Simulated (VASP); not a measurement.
# PtRh3 (I4/mmm) in VASP: notebook

Aim: see how the results for PtRh3 move with the level of theory and the settings. Levels: LDA, PBEsol. Tasks: single point.

All numbers are computed with VASP 6.6.1; they aren't measurements. Logs are shortened: lines on timing, memory, paths and dates and some standing lists are left out, and cuts for length are marked.

### 1 The cell of the first run

Symmetry: I4/mmm, No. 139, tetragonal system. The conventional cell has a = 3.838 Å, b = 3.838 Å, c = 7.689 Å, α = 90.00°, β = 90.00°, γ = 90.00°. Pt (site symmetry 4/mmm) has 12 Rh at 2.71 to 2.72 Å within 3.6 Å. Rh (site symmetry 4/mmm) has 4 Pt at 2.71 Å and 8 Rh at 2.72 Å within 3.6 Å. Within 3.6 Å of Rh (site symmetry -4m2) lie 8 Rh at 2.71 to 2.72 Å and 4 Pt at 2.72 Å.

### 2 Single point, LDA

The input, INCAR:

```
PREC     = Accurate       # precision mode
ENCUT    = 520            # plane-wave cutoff, eV
EDIFF    = 1E-7           # SCF threshold, eV
ISMEAR   = -1             # smearing method
SIGMA    = 0.05           # smearing width, eV
LREAL    = False          # projectors in reciprocal space
LASPH    = True           # aspherical terms in the spheres
NELM     = 80             # most SCF steps
ALGO     = Fast           # electronic algorithm
ISIF     = 2              # what is computed and relaxed
LWAVE    = False          # write WAVECAR
LCHARG   = True           # write CHGCAR
LELF     = True           # ELF
LVHAR    = True         
NBANDS   = 36             # bands
```

The input, KPOINTS:

```
regular mesh
0
Gamma
  10 10 10
```

The input, POSCAR:

```
PtRh3
1.0
   -1.9191582000      1.9191582000      3.8446431900
    1.9191582000     -1.9191582000      3.8446431900
    1.9191582000      1.9191582000     -3.8446431900
Pt Rh
1 3
Direct
    0.0000000000      0.0000000000      0.0000000000
    0.5000000000      0.5000000000      0.0000000000
    0.2500000000      0.7500000000      0.5000000000
    0.7500000000      0.2500000000      0.5000000000
```

Potentials or basis: VASP PAW LDA potentials, release 64 (Pt, Rh_pv).

Run with:

```
$ cat potpaw_LDA.64/Pt/POTCAR potpaw_LDA.64/Rh_pv/POTCAR > POTCAR
$ mpirun -np 1 vasp_std > vasp.out
```

OUTCAR:

```text
PREC = Accurate
   ENCUT = 520
   EDIFF = 1E-7
   ISMEAR = -1
   LREAL = False
   LASPH = True
   NELM = 80
   ISIF = 2

 ion  position               nearest neighbor table
   1  0.000  0.000  0.000-   2 2.71   2 2.71   2 2.71   2 2.71   4 2.72   3 2.72   4 2.72   3 2.72
                             4 2.72   4 2.72   3 2.72   3 2.72
   2  0.500  0.500  0.000-   1 2.71   1 2.71   1 2.71   1 2.71   4 2.72   3 2.72   4 2.72   4 2.72
                             3 2.72   3 2.72   4 2.72   3 2.72
   3  0.250  0.750  0.500-   4 2.71   4 2.71   4 2.71   4 2.71   2 2.72   1 2.72   2 2.72   2 2.72
                             1 2.72   1 2.72   2 2.72   1 2.72
   4  0.750  0.250  0.500-   3 2.71   3 2.71   3 2.71   3 2.71   2 2.72   1 2.72   2 2.72   1 2.72
                             2 2.72   2 2.72   1 2.72   1 2.72

  LATTYP: Found a body centered tetragonal cell.
 ALAT       =     3.8383164000
 C/A-ratio  =     2.0032966485

  Lattice vectors:

 A1 = (  -1.9191582000,   1.9191582000,   3.8446431900)
 A2 = (   1.9191582000,  -1.9191582000,   3.8446431900)
 A3 = (   1.9191582000,   1.9191582000,  -3.8446431900)

Analysis of symmetry for initial positions (statically):
=====================================================================
 Subroutine PRICEL returns:
 Original cell was already a primitive cell.

 Routine SETGRP: Setting up the symmetry group for a
 body centered tetragonal supercell.

 Subroutine GETGRP returns: Found 16 space group operations
 (whereof 16 operations were pure point group operations)
 out of a pool of 16 trial point group operations.

The static configuration has the point symmetry D_4h.

Analysis of symmetry for dynamics (positions and initial velocities):
=====================================================================
 Subroutine PRICEL returns:
 Original cell was already a primitive cell.

 Routine SETGRP: Setting up the symmetry group for a
 body centered tetragonal supercell.

 Subroutine GETGRP returns: Found 16 space group operations
 (whereof 16 operations were pure point group operations)
 out of a pool of 16 trial point group operations.

The dynamic configuration has the point symmetry D_4h.

 Subroutine INISYM returns: Found 16 space group operations
 (whereof 16 operations are pure point group operations),
 and found     1 'primitive' translations

----------------------------------------------------------------------------------------

                                     Primitive cell

  volume of cell :      56.6419

  direct lattice vectors                    reciprocal lattice vectors
    -1.919158200  1.919158200  3.844643190     0.000000000  0.260530893  0.130051080
     1.919158200 -1.919158200  3.844643190     0.260530893  0.000000000  0.130051080
     1.919158200  1.919158200 -3.844643190     0.260530893  0.260530893  0.000000000

  length of vectors
     4.706125546  4.706125546  4.706125546     0.291186589  0.291186589  0.368446323

  position of ions in fractional coordinates (direct lattice)
     0.000000000  0.000000000  0.000000000
     0.500000000  0.500000000  0.000000000
     0.250000000  0.750000000  0.500000000
     0.750000000  0.250000000  0.500000000

  ion indices of the primitive-cell ions
   primitive index   ion index
                 1           1
                 2           2
                 3           3
                 4           4

----------------------------------------------------------------------------------------

 KPOINTS: regular mesh

Automatic generation of k-mesh.
 Grid dimensions read from file:
 generate k-points for:   10   10   10

 Generating k-lattice:

  Cartesian coordinates                     Fractional coordinates (reciprocal lattice)
     0.000000000  0.026053089  0.013005108     0.100000000 -0.000000000  0.000000000
     0.026053089  0.000000000  0.013005108    -0.000000000  0.100000000  0.000000000
     0.026053089  0.026053089  0.000000000     0.000000000  0.000000000  0.100000000

  Length of vectors
     0.029118659  0.029118659  0.036844632

  Shift w.r.t. Gamma in fractional coordinates (k-lattice)
     0.000000000  0.000000000  0.000000000

 Subroutine IBZKPT returns following result:
 ===========================================

 Found    102 irreducible k-points:

 Following reciprocal coordinates:
            Coordinates               Weight
  0.000000  0.000000  0.000000      1.000000
  0.100000  0.000000 -0.000000      8.000000
  0.200000  0.000000 -0.000000      8.000000
  0.300000  0.000000  0.000000      8.000000
  0.400000 -0.000000  0.000000      8.000000
  0.500000  0.000000  0.000000      4.000000
[... 16 lines left out ...]
  0.300000  0.300000 -0.000000      8.000000
  0.400000  0.300000 -0.000000     16.000000
 [... further k-points ...]
   k-points           NKPTS =    102   k-points in BZ     NKDIM =    102   number of bands    NBANDS=     36
   number of dos      NEDOS =    301   number of ions     NIONS =      4
   total plane-waves  NPLWV =  46656
   dimension x,y,z NGX =    36 NGY =   36 NGZ =   36
   dimension x,y,z NGXF=    72 NGYF=   72 NGZF=   72
   ions per type =               1   3
   NGX,Y,Z   is equivalent  to a cutoff of  12.72, 12.72, 12.72 a.u.
   NGXF,Y,Z  is equivalent  to a cutoff of  25.43, 25.43, 25.43 a.u.
 SYSTEM =  unknown system
   PREC   = accura    normal or accurate (medium, high low for compatibility)
   ISTART =      0    job   : 0-new  1-cont  2-samecut
   ICHARG =      2    charge: 1-file 2-atom 10-const
   ISPIN  =      1    spin polarized calculation?
   LNONCOLLINEAR =      F non collinear calculations
   LSORBIT =      F    spin-orbit coupling
   LASPH  =      T    aspherical Exc in radial PAW
   ENCUT  =  520.0 eV  38.22 Ry    6.18 a.u.   8.75  8.75  8.75*2*pi/ulx,y,z
   NELM   =     80;   NELMIN=  2; NELMDL= -5     # of ELM steps
   EDIFF  = 0.1E-06   stopping-criterion for ELM
   LREAL  =      F    real-space projection
   EDIFFG = 0.1E-05   stopping-criterion for IOM
   NSW    =      0    number of steps for IOM
   IBRION =     -1    ionic relax: 0-MD 1-quasi-New 2-CG
   NFREE  =      0    steps in history (QN), initial steepest desc. (CG)
   ISIF   =      2    stress and relaxation
   ISYM   =      2    0-nonsym 1-usesym 2-fastsym
   POTIM  = 0.5000    time-step for ionic-motion
   TEBEG  =    0.0;   TEEND  =   0.0 temperature during run
   PSTRESS=    0.0 pullay stress
   NELECT =      55.0000    total number of electrons
   NUPDOWN=      -1.0000    fix difference up-down
   EMIN   =  10.00;   EMAX   =-10.00  energy-range for DOS
   EFERMI =   0.00;   METHOD = LEGACY
   ISMEAR =    -1;   SIGMA  =   0.05  broadening in eV -4-tet -1-fermi 0-gaus
   EFERMI_NEDOS =   21; number of points for ismear=-14 and -15
   IALGO  =     68    algorithm
   IMIX   =      4    mixing-type and parameters
     AMIX     =   0.40;   BMIX     =  1.00
     AMIX_MAG =   1.60;   BMIX_MAG =  1.00
  volume/ion in A,a.u.               =      14.16        95.56
  Fermi-wavevector in a.u.,A,eV,Ry     =   1.621125  3.063482 35.756745  2.628047
  Thomas-Fermi vector in A             =   2.714952
   LORBIT       =      0    0 simple, 1 ext, 2 COOP (PROOUT), +10 PAW based schemes
   GGA     = CA    functional components
   LHFCALC =     F    Hartree Fock is set to
   AEXX    =    0.0000 exact exchange contribution
   IVDW    =     0    specifies the selected vdW correction
   LEPSILON=     F    determine dielectric tensor
   LRPA    =     F    only Hartree local field effects (RPA)
 non-spin polarized calculation
 RMM-DIIS sequential band-by-band and
  energy-cutoff  :      520.00
  volume of cell :       56.64
 maximum number of plane-waves:      1542
   NGX = 17   NGY = 17   NGZ = 17

 number of electron      55.0000007 magnetization

 Free energy of the ion-electron system (eV)
  ---------------------------------------------------
  ext. energy  EPLUGINS =         0.00000000
  ---------------------------------------------------
  free energy    TOTEN  =       -33.58079738 eV

  energy without entropy =      -33.53202496  energy(sigma->0) =      -33.55641117

 E-fermi :  11.5003     XC(G=0): -14.1403

 val. band max:       11.4915368793   @ k =  -0.3000   0.1000   0.0000
 cond. band min:      11.5046217916   @ k =   0.5000   0.5000   0.3000
 fundamental gap:      0.0130849123
 Fermi energy:        11.5003185764

 k-point     1 :       0.0000    0.0000    0.0000
  band No.  band energies     occupation
      1     -35.1694      2.00000
      2     -35.0487      2.00000
      3     -35.0487      2.00000
      4     -35.0027      2.00000
      5     -35.0027      2.00000
      6     -34.8693      2.00000
[... 28 lines left out ...]
     35      20.9570      0.00000
     36      20.9570      0.00000

 k-point     2 :       0.1000    0.0000   -0.0000
  band No.  band energies     occupation
      1     -35.1682      2.00000
      2     -35.0498      2.00000
      3     -35.0478      2.00000
      4     -35.0008      2.00000
      5     -34.9949      2.00000
      6     -34.8601      2.00000
[... 28 lines left out ...]
     35      21.4571      0.00000
     36      21.6142      0.00000

 k-point     3 :       0.2000    0.0000   -0.0000
  band No.  band energies     occupation
      1     -35.1607      2.00000
      2     -35.0586      2.00000
      3     -35.0517      2.00000
      4     -34.9792      2.00000
      5     -34.9737      2.00000
      6     -34.8409      2.00000
[... 28 lines left out ...]
     35      22.0063      0.00000
     36      22.9425      0.00000
[... 742 lines left out ...]
 k-point    23 :       0.3000    0.3000   -0.0000
  band No.  band energies     occupation
      1     -35.1616      2.00000
      2     -35.1266      2.00000
      3     -35.0513      2.00000
      4     -34.9878      2.00000
      5     -34.8552      2.00000
      6     -34.8519      2.00000
[... 28 lines left out ...]
     35      21.2261      0.00000
     36      21.6692      0.00000

 k-point    24 :       0.4000    0.3000   -0.0000
  band No.  band energies     occupation
      1     -35.1723      2.00000
      2     -35.1339      2.00000
      3     -35.0462      2.00000
      4     -35.0194      2.00000
      5     -34.8624      2.00000
      6     -34.8248      2.00000
[... 28 lines left out ...]
     35      21.1122      0.00000
     36      22.7562      0.00000

 [... further k-points ...]

------------------------ aborting loop because EDIFF is reached ----------------------------------------

  FORCE on cell =-STRESS in cart. coord.  units (eV):
  Direction    XX          YY          ZZ          XY          YZ          ZX
  --------------------------------------------------------------------------------------
  -------------------------------------------------------------------------------------
  Total       -3.8085972     -3.8085972     -3.8504202      0.0000000      0.0000000     -0.0000000
  in kB     -107.7303435   -107.7303435   -108.9133530      0.0000000      0.0000000     -0.0000000
  external PRESSURE =    -108.1246800 kB  Pullay stress =       0.0000000 kB

 VOLUME and BASIS-vectors are now :
 -----------------------------------------------------------------------------
  energy-cutoff  :      520.00
  volume of cell :       56.64
      direct lattice vectors                 reciprocal lattice vectors
    -1.919158200  1.919158200  3.844643190     0.000000000  0.260530893  0.130051080
     1.919158200 -1.919158200  3.844643190     0.260530893  0.000000000  0.130051080
     1.919158200  1.919158200 -3.844643190     0.260530893  0.260530893  0.000000000

 POSITION                                       TOTAL-FORCE (eV/Angst)
 -----------------------------------------------------------------------------------
      0.00000      0.00000      0.00000         0.000000      0.000000      0.000000
      0.00000      0.00000      3.84464         0.000000      0.000000      0.000000
      1.91916      0.00000      1.92232        -0.000000      0.000000     -0.000000
      0.00000      1.91916      1.92232         0.000000     -0.000000     -0.000000
 -----------------------------------------------------------------------------------
    total drift:                               -0.000000      0.000000      0.000000

  FREE ENERGIE OF THE ION-ELECTRON SYSTEM (eV)
  ---------------------------------------------------
  free  energy   TOTEN  =       -33.5807973759 eV

  energy  without entropy=      -33.5320249614  energy(sigma->0) =      -33.55641117
```

Run time: 9.9 min. Hardware: 1 thread of AMD EPYC 7R13, shared host; peak memory 0.27 GiB.

Results:

```
Free energy : -33.5808 eV
Pressure    : -10.8 GPa
```

Caveat: spin-orbit coupling is left out, which moves the levels of the heavy elements.

### 3 Single point, PBEsol (volume scaled by 1.06)

The input, INCAR:

```
SYSTEM = PtRh3
PREC     = Accurate       ! precision mode
ENCUT    = 520            ! plane-wave cutoff, eV
EDIFF    = 1E-6           ! SCF threshold, eV
ISMEAR   = -1             ! smearing method
SIGMA    = 0.05           ! smearing width, eV
LREAL    = .FALSE.        ! projectors in reciprocal space
LASPH    = .TRUE.         ! aspherical terms in the spheres
NELM     = 100            ! most SCF steps
ALGO     = Fast           ! electronic algorithm
ISIF     = 2              ! what is computed and relaxed
LWAVE    = .FALSE.        ! write WAVECAR
LCHARG   = .TRUE.         ! write CHGCAR
GGA      = PS             ! functional
LELF     = .TRUE.         ! ELF
LVHAR    = .TRUE.       
NBANDS   = 36             ! bands
```

The input, KPOINTS:

```
Automatic mesh
0
G
  10 10 10
  0 0 0
```

The input, POSCAR:

```
PtRh3
1.0
   -1.9567983090      1.9567983090      3.9200474942
    1.9567983090     -1.9567983090      3.9200474942
    1.9567983090      1.9567983090     -3.9200474942
Pt Rh
1 3
Direct
    0.0000000000      0.0000000000      0.0000000000
    0.5000000000      0.5000000000      0.0000000000
    0.2500000000      0.7500000000      0.5000000000
    0.7500000000      0.2500000000      0.5000000000
```

Potentials or basis: VASP PAW PBE potentials, release 64 (Pt, Rh_pv).

Run with:

```
$ cat potpaw_PBE.64/Pt/POTCAR potpaw_PBE.64/Rh_pv/POTCAR > POTCAR
$ mpirun -np 1 vasp_std > vasp.out
```

Run time: 6.9 min. Hardware: 1 thread of AMD EPYC 7R43 (Zen 3), shared host; peak memory 0.3 GiB.

It converged, with:

```yaml
Free_energy: -31.1917 eV
Pressure: -18.9 GPa
```

Levels at points of the mesh, in eV from the Fermi level:
```
           k point  band 25  band 26  band 27  band 28  band 29  band 30
(0.00, 0.00, 0.00)    -0.97     0.36     0.64     0.74     0.74     0.85
(0.50, 0.00, 0.00)    -1.25    -1.21    -1.15    -0.15     0.03     0.40
(0.50, 0.50, 0.00)    -0.99     0.30     0.31     0.36     0.38     0.45
(0.50, 0.50, 0.50)    -0.23     0.30     0.41     0.63     0.74     0.74
```

Caveat: the PAW data sets were made with another functional, which shifts forces and pressure a little; spin-orbit coupling is left out, which moves the levels of the heavy elements.
